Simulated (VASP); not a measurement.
# GeRh (Pnma) in VASP: single point with PBEsol

Aim: the single point of GeRh with PBEsol.

All numbers are computed with VASP 6.6.1; they aren't measurements. Logs are shortened: lines on timing, memory, paths and dates and some standing lists are left out, and cuts for length are marked.

## 1. The cell of the first run

It takes space group Pnma (No. 62, orthorhombic). Conventional cell: a = 5.812 Å, b = 3.314 Å, c = 6.607 Å, α = 90.00°, β = 90.00°, γ = 90.00°. Ge (site symmetry m) has 6 Rh at 2.54 to 2.62 Å and 4 Ge at 2.90 to 3.31 Å within 3.4 Å. Within 3.4 Å of Rh (site symmetry m) lie 6 Ge at 2.54 to 2.62 Å and 6 Rh at 2.97 to 3.31 Å.

## 2. Single point, PBEsol

INCAR

```
SYSTEM = GeRh
PREC = Accurate
ENCUT = 520
EDIFF = 1E-7
ISMEAR = 1
SIGMA = 0.05
LREAL = .False.
LASPH = .True.
NELM = 100
ALGO = Normal
ISIF = 2
LWAVE = .False.
LCHARG = .True.
GGA = PS
LELF = .True.
LVHAR = .True.
NBANDS = 68
```

KPOINTS

```
Automatic mesh
0
Gamma
  5 8 4
  0 0 0
```

POSCAR

```
GeRh
1.0
    5.8117930878      0.0000000000      0.0000000000
    0.0000000000      3.3137416729      0.0000000000
    0.0000000000      0.0000000000      6.6070910893
Ge Rh
4 4
Direct
    0.8090000000      0.7500000000      0.5640000000
    0.1910000000      0.2500000000      0.4360000000
    0.6910000000      0.2500000000      0.0640000000
    0.3090000000      0.7500000000      0.9360000000
    0.9930000000      0.7500000000      0.2020000000
    0.0070000000      0.2500000000      0.7980000000
    0.5070000000      0.2500000000      0.7020000000
    0.4930000000      0.7500000000      0.2980000000
```

Potentials or basis: VASP PAW PBE potentials, release 64 (Ge_d, Rh_pv).

Launch:

```bash
cat potpaw_PBE.64/Ge_d/POTCAR potpaw_PBE.64/Rh_pv/POTCAR > POTCAR
mpirun -np 1 vasp_std > vasp.out
```

OUTCAR:

```text
SYSTEM = GeRh
   PREC = Accurate
   ENCUT = 520
   EDIFF = 1E-7
   ISMEAR = 1
   LREAL = .False.
   LASPH = .True.
   NELM = 100
   ISIF = 2
   GGA = PS

 ion  position               nearest neighbor table
   1  0.809  0.750  0.564-   6 2.54   6 2.54   8 2.54   7 2.58   7 2.58   5 2.62   2 2.90   2 2.90

   2  0.191  0.250  0.436-   5 2.54   5 2.54   7 2.54   8 2.58   8 2.58   6 2.62   1 2.90   1 2.90

   3  0.691  0.250  0.064-   8 2.54   8 2.54   6 2.54   5 2.58   5 2.58   7 2.62   4 2.90   4 2.90

   4  0.309  0.750  0.936-   7 2.54   7 2.54   5 2.54   6 2.58   6 2.58   8 2.62   3 2.90   3 2.90

   5  0.993  0.750  0.202-   2 2.54   2 2.54   4 2.54   3 2.58   3 2.58   1 2.62   8 2.97   8 2.97
                             6 3.14   6 3.14
   6  0.007  0.250  0.798-   1 2.54   1 2.54   3 2.54   4 2.58   4 2.58   2 2.62   7 2.97   7 2.97
                             5 3.14   5 3.14
   7  0.507  0.250  0.702-   4 2.54   4 2.54   2 2.54   1 2.58   1 2.58   3 2.62   6 2.97   6 2.97
                             8 3.14   8 3.14
   8  0.493  0.750  0.298-   3 2.54   3 2.54   1 2.54   2 2.58   2 2.58   4 2.62   5 2.97   5 2.97
                             7 3.14   7 3.14

  LATTYP: Found a simple orthorhombic cell.
 ALAT       =     3.3137416729
 B/A-ratio  =     1.7538461538
 C/A-ratio  =     1.9938461538

  Lattice vectors:

 A1 = (   0.0000000000,  -3.3137416729,   0.0000000000)
 A2 = (   5.8117930878,   0.0000000000,   0.0000000000)
 A3 = (   0.0000000000,   0.0000000000,   6.6070910893)

Analysis of symmetry for initial positions (statically):
=====================================================================
 Subroutine PRICEL returns:
 Original cell was already a primitive cell.

 Routine SETGRP: Setting up the symmetry group for a
 simple orthorhombic supercell.

 Subroutine GETGRP returns: Found  8 space group operations
 (whereof  2 operations were pure point group operations)
 out of a pool of  8 trial point group operations.

The static configuration has the point symmetry S_2 .
 The point group associated with its full space group is D_2h.

Analysis of symmetry for dynamics (positions and initial velocities):
=====================================================================
 Subroutine PRICEL returns:
 Original cell was already a primitive cell.

 Routine SETGRP: Setting up the symmetry group for a
 simple orthorhombic supercell.

 Subroutine GETGRP returns: Found  8 space group operations
 (whereof  2 operations were pure point group operations)
 out of a pool of  8 trial point group operations.

The dynamic configuration has the point symmetry S_2 .
 The point group associated with its full space group is D_2h.

 Subroutine INISYM returns: Found  8 space group operations
 (whereof  2 operations are pure point group operations),
 and found     1 'primitive' translations

----------------------------------------------------------------------------------------

                                     Primitive cell

  volume of cell :     127.2445

  direct lattice vectors                    reciprocal lattice vectors
     5.811793088  0.000000000  0.000000000     0.172063937  0.000000000  0.000000000
     0.000000000  3.313741673  0.000000000     0.000000000  0.301773674  0.000000000
     0.000000000  0.000000000  6.607091089     0.000000000  0.000000000  0.151352537

  length of vectors
     5.811793088  3.313741673  6.607091089     0.172063937  0.301773674  0.151352537

  position of ions in fractional coordinates (direct lattice)
     0.809000000  0.750000000  0.564000000
     0.191000000  0.250000000  0.436000000
     0.691000000  0.250000000  0.064000000
     0.309000000  0.750000000  0.936000000
     0.993000000  0.750000000  0.202000000
     0.007000000  0.250000000  0.798000000
     0.507000000  0.250000000  0.702000000
     0.493000000  0.750000000  0.298000000

  ion indices of the primitive-cell ions
   primitive index   ion index
                 1           1
                 2           2
                 3           3
                 4           4
                 5           5
                 6           6
                 7           7
                 8           8

----------------------------------------------------------------------------------------

 KPOINTS: Automatic mesh

Automatic generation of k-mesh.
 Grid dimensions read from file:
 generate k-points for:    5    8    4

 Generating k-lattice:

  Cartesian coordinates                     Fractional coordinates (reciprocal lattice)
     0.034412787  0.000000000  0.000000000     0.200000000  0.000000000  0.000000000
     0.000000000  0.037721709  0.000000000     0.000000000  0.125000000  0.000000000
     0.000000000  0.000000000  0.037838134     0.000000000  0.000000000  0.250000000

  Length of vectors
     0.034412787  0.037721709  0.037838134

  Shift w.r.t. Gamma in fractional coordinates (k-lattice)
     0.000000000  0.000000000  0.000000000

 Subroutine IBZKPT returns following result:
 ===========================================

 Found     45 irreducible k-points:

 Following reciprocal coordinates:
            Coordinates               Weight
  0.000000  0.000000  0.000000      1.000000
  0.200000  0.000000  0.000000      2.000000
  0.400000  0.000000  0.000000      2.000000
  0.000000  0.125000  0.000000      2.000000
  0.200000  0.125000  0.000000      4.000000
  0.400000  0.125000  0.000000      4.000000
[... 16 lines left out ...]
  0.200000  0.250000  0.250000      8.000000
  0.400000  0.250000  0.250000      8.000000
 [... further k-points ...]
   k-points           NKPTS =     45   k-points in BZ     NKDIM =     45   number of bands    NBANDS=     68
   number of dos      NEDOS =    301   number of ions     NIONS =      8
   total plane-waves  NPLWV =  67200
   dimension x,y,z NGX =    48 NGY =   28 NGZ =   50
   dimension x,y,z NGXF=    96 NGYF=   56 NGZF=  100
   ions per type =               4   4
   NGX,Y,Z   is equivalent  to a cutoff of  13.73, 14.05, 12.58 a.u.
   NGXF,Y,Z  is equivalent  to a cutoff of  27.46, 28.09, 25.16 a.u.
 SYSTEM =  GeRh
   PREC   = accura    normal or accurate (medium, high low for compatibility)
   ISTART =      0    job   : 0-new  1-cont  2-samecut
   ICHARG =      2    charge: 1-file 2-atom 10-const
   ISPIN  =      1    spin polarized calculation?
   LNONCOLLINEAR =      F non collinear calculations
   LSORBIT =      F    spin-orbit coupling
   LASPH  =      T    aspherical Exc in radial PAW
   ENCUT  =  520.0 eV  38.22 Ry    6.18 a.u.  10.81  6.16 12.28*2*pi/ulx,y,z
   NELM   =    100;   NELMIN=  2; NELMDL= -5     # of ELM steps
   EDIFF  = 0.1E-06   stopping-criterion for ELM
   LREAL  =      F    real-space projection
   EDIFFG = 0.1E-05   stopping-criterion for IOM
   NSW    =      0    number of steps for IOM
   IBRION =     -1    ionic relax: 0-MD 1-quasi-New 2-CG
   NFREE  =      0    steps in history (QN), initial steepest desc. (CG)
   ISIF   =      2    stress and relaxation
   ISYM   =      2    0-nonsym 1-usesym 2-fastsym
   POTIM  = 0.5000    time-step for ionic-motion
   TEBEG  =    0.0;   TEEND  =   0.0 temperature during run
   PSTRESS=    0.0 pullay stress
   NELECT =     116.0000    total number of electrons
   NUPDOWN=      -1.0000    fix difference up-down
   EMIN   =  10.00;   EMAX   =-10.00  energy-range for DOS
   EFERMI =   0.00;   METHOD = LEGACY
   ISMEAR =     1;   SIGMA  =   0.05  broadening in eV -4-tet -1-fermi 0-gaus
   EFERMI_NEDOS =   21; number of points for ismear=-14 and -15
   IALGO  =     38    algorithm
   IMIX   =      4    mixing-type and parameters
     AMIX     =   0.40;   BMIX     =  1.00
     AMIX_MAG =   1.60;   BMIX_MAG =  1.00
  volume/ion in A,a.u.               =      15.91       107.34
  Fermi-wavevector in a.u.,A,eV,Ry     =   1.587381  2.999715 34.283660  2.519778
  Thomas-Fermi vector in A             =   2.686547
   LORBIT       =      0    0 simple, 1 ext, 2 COOP (PROOUT), +10 PAW based schemes
   GGA     = PS    functional components
   LHFCALC =     F    Hartree Fock is set to
   AEXX    =    0.0000 exact exchange contribution
   IVDW    =     0    specifies the selected vdW correction
   LEPSILON=     F    determine dielectric tensor
   LRPA    =     F    only Hartree local field effects (RPA)
 non-spin polarized calculation
 Methfessel and Paxton  Order N= 1 SIGMA  =   0.05
  energy-cutoff  :      520.00
  volume of cell :      127.24
 maximum number of plane-waves:      3477
 NGX is ok and might be reduce to    48
   NGX = 21   NGY = 13   NGZ = 25

 number of electron     115.9999957 magnetization

 Free energy of the ion-electron system (eV)
  ---------------------------------------------------
  ext. energy  EPLUGINS =         0.00000000
  ---------------------------------------------------
  free energy    TOTEN  =       -56.60724782 eV

  energy without entropy =      -56.60612363  energy(sigma->0) =      -56.60687309

 E-fermi :   8.5261     XC(G=0): -12.6994

 val. band max:        8.5140434922   @ k =   0.2000   0.2500   0.0000
 cond. band min:       8.5288357128   @ k =   0.0000   0.3750   0.2500
 fundamental gap:      0.0147922206
 Fermi energy:         8.5260605821

 k-point     1 :       0.0000    0.0000    0.0000
  band No.  band energies     occupation
      1     -37.6527      2.00000
      2     -37.6465      2.00000
      3     -37.5437      2.00000
      4     -37.5261      2.00000
      5     -37.5224      2.00000
      6     -37.4795      2.00000
[... 60 lines left out ...]
     67      14.1467      0.00000
     68      14.9879      0.00000

 k-point     2 :       0.2000    0.0000    0.0000
  band No.  band energies     occupation
      1     -37.6410      2.00000
      2     -37.6348      2.00000
      3     -37.5515      2.00000
      4     -37.5374      2.00000
      5     -37.5198      2.00000
      6     -37.4866      2.00000
[... 1551 lines left out ...]
     67      13.8133      0.00000
     68      14.3703      0.00000

 k-point    24 :       0.4000    0.2500    0.2500
  band No.  band energies     occupation
      1     -37.6067      2.00000
      2     -37.6036      2.00000
      3     -37.5710      2.00000
      4     -37.5669      2.00000
      5     -37.5035      2.00000
      6     -37.4962      2.00000
[... 60 lines left out ...]
     67      13.3655      0.00000
     68      14.3953      0.00000

 [... further k-points ...]

------------------------ aborting loop because EDIFF is reached ----------------------------------------

  FORCE on cell =-STRESS in cart. coord.  units (eV):
  Direction    XX          YY          ZZ          XY          YZ          ZX
  --------------------------------------------------------------------------------------
  -------------------------------------------------------------------------------------
  Total      -10.5914008     -6.9613039    -10.3703726     -0.0000000      0.0000000      0.0000000
  in kB     -133.3597885    -87.6520519   -130.5767501     -0.0000000      0.0000000      0.0000000
  external PRESSURE =    -117.1961968 kB  Pullay stress =       0.0000000 kB

 VOLUME and BASIS-vectors are now :
 -----------------------------------------------------------------------------
  energy-cutoff  :      520.00
  volume of cell :      127.24
      direct lattice vectors                 reciprocal lattice vectors
     5.811793088  0.000000000  0.000000000     0.172063937  0.000000000  0.000000000
     0.000000000  3.313741673  0.000000000     0.000000000  0.301773674  0.000000000
     0.000000000  0.000000000  6.607091089     0.000000000  0.000000000  0.151352537

 POSITION                                       TOTAL-FORCE (eV/Angst)
 -----------------------------------------------------------------------------------
      4.70174      2.48531      3.72640        -0.209421      0.000000      0.014589
      1.11005      0.82844      2.88069         0.209421     -0.000000     -0.014589
      4.01595      0.82844      0.42285         0.209421     -0.000000      0.014589
      1.79584      2.48531      6.18424        -0.209421     -0.000000     -0.014589
      5.77111      2.48531      1.33463         0.120188      0.000000      0.097302
      0.04068      0.82844      5.27246        -0.120188     -0.000000     -0.097302
      2.94658      0.82844      4.63818        -0.120188     -0.000000      0.097302
      2.86521      2.48531      1.96891         0.120188     -0.000000     -0.097302
 -----------------------------------------------------------------------------------
    total drift:                                0.000000      0.000000      0.000000

  FREE ENERGIE OF THE ION-ELECTRON SYSTEM (eV)
  ---------------------------------------------------
  free  energy   TOTEN  =       -56.6072478166 eV

  energy  without entropy=      -56.6061236306  energy(sigma->0) =      -56.60687309
```

Wall time 6.8 min (1 thread of Intel Xeon 8481C, shared host); peak memory 0.43 GiB.

Results:

- Free energy: -56.6072 eV
- Pressure: -11.7 GPa
- Largest force: 0.210 eV/Å
- Band gap on the k mesh: zero (bands 58 and 59 overlap by 0.25 eV)

Forces in eV/Å, atoms in the order of the input:
```
Ge  -0.209  0.000  0.015
Ge   0.209  0.000 -0.015
Ge   0.209  0.000  0.015
Ge  -0.209  0.000 -0.015
Rh   0.120  0.000  0.097
Rh  -0.120  0.000 -0.097
Rh  -0.120  0.000  0.097
Rh   0.120  0.000 -0.097
```

Levels at points of the mesh, in eV from the Fermi level:
```
           k point  band 55  band 56  band 57  band 58  band 59  band 60  band 61  band 62
(0.00, 0.00, 0.00)    -1.08    -0.91    -0.88    -0.35     0.33     1.63     1.85     2.24
(0.00, 0.50, 0.00)    -0.62    -0.62    -0.15    -0.15     0.13     0.13     0.86     0.86
(0.00, 0.00, 0.50)    -1.02    -1.02    -0.96    -0.96     0.99     0.99     3.34     3.34
(0.00, 0.50, 0.50)    -1.00    -1.00    -0.38    -0.38     0.01     0.01     1.46     1.46
```

Caveat: the cell stands under tension; the PAW data sets were made with another functional, which shifts forces and pressure a little.
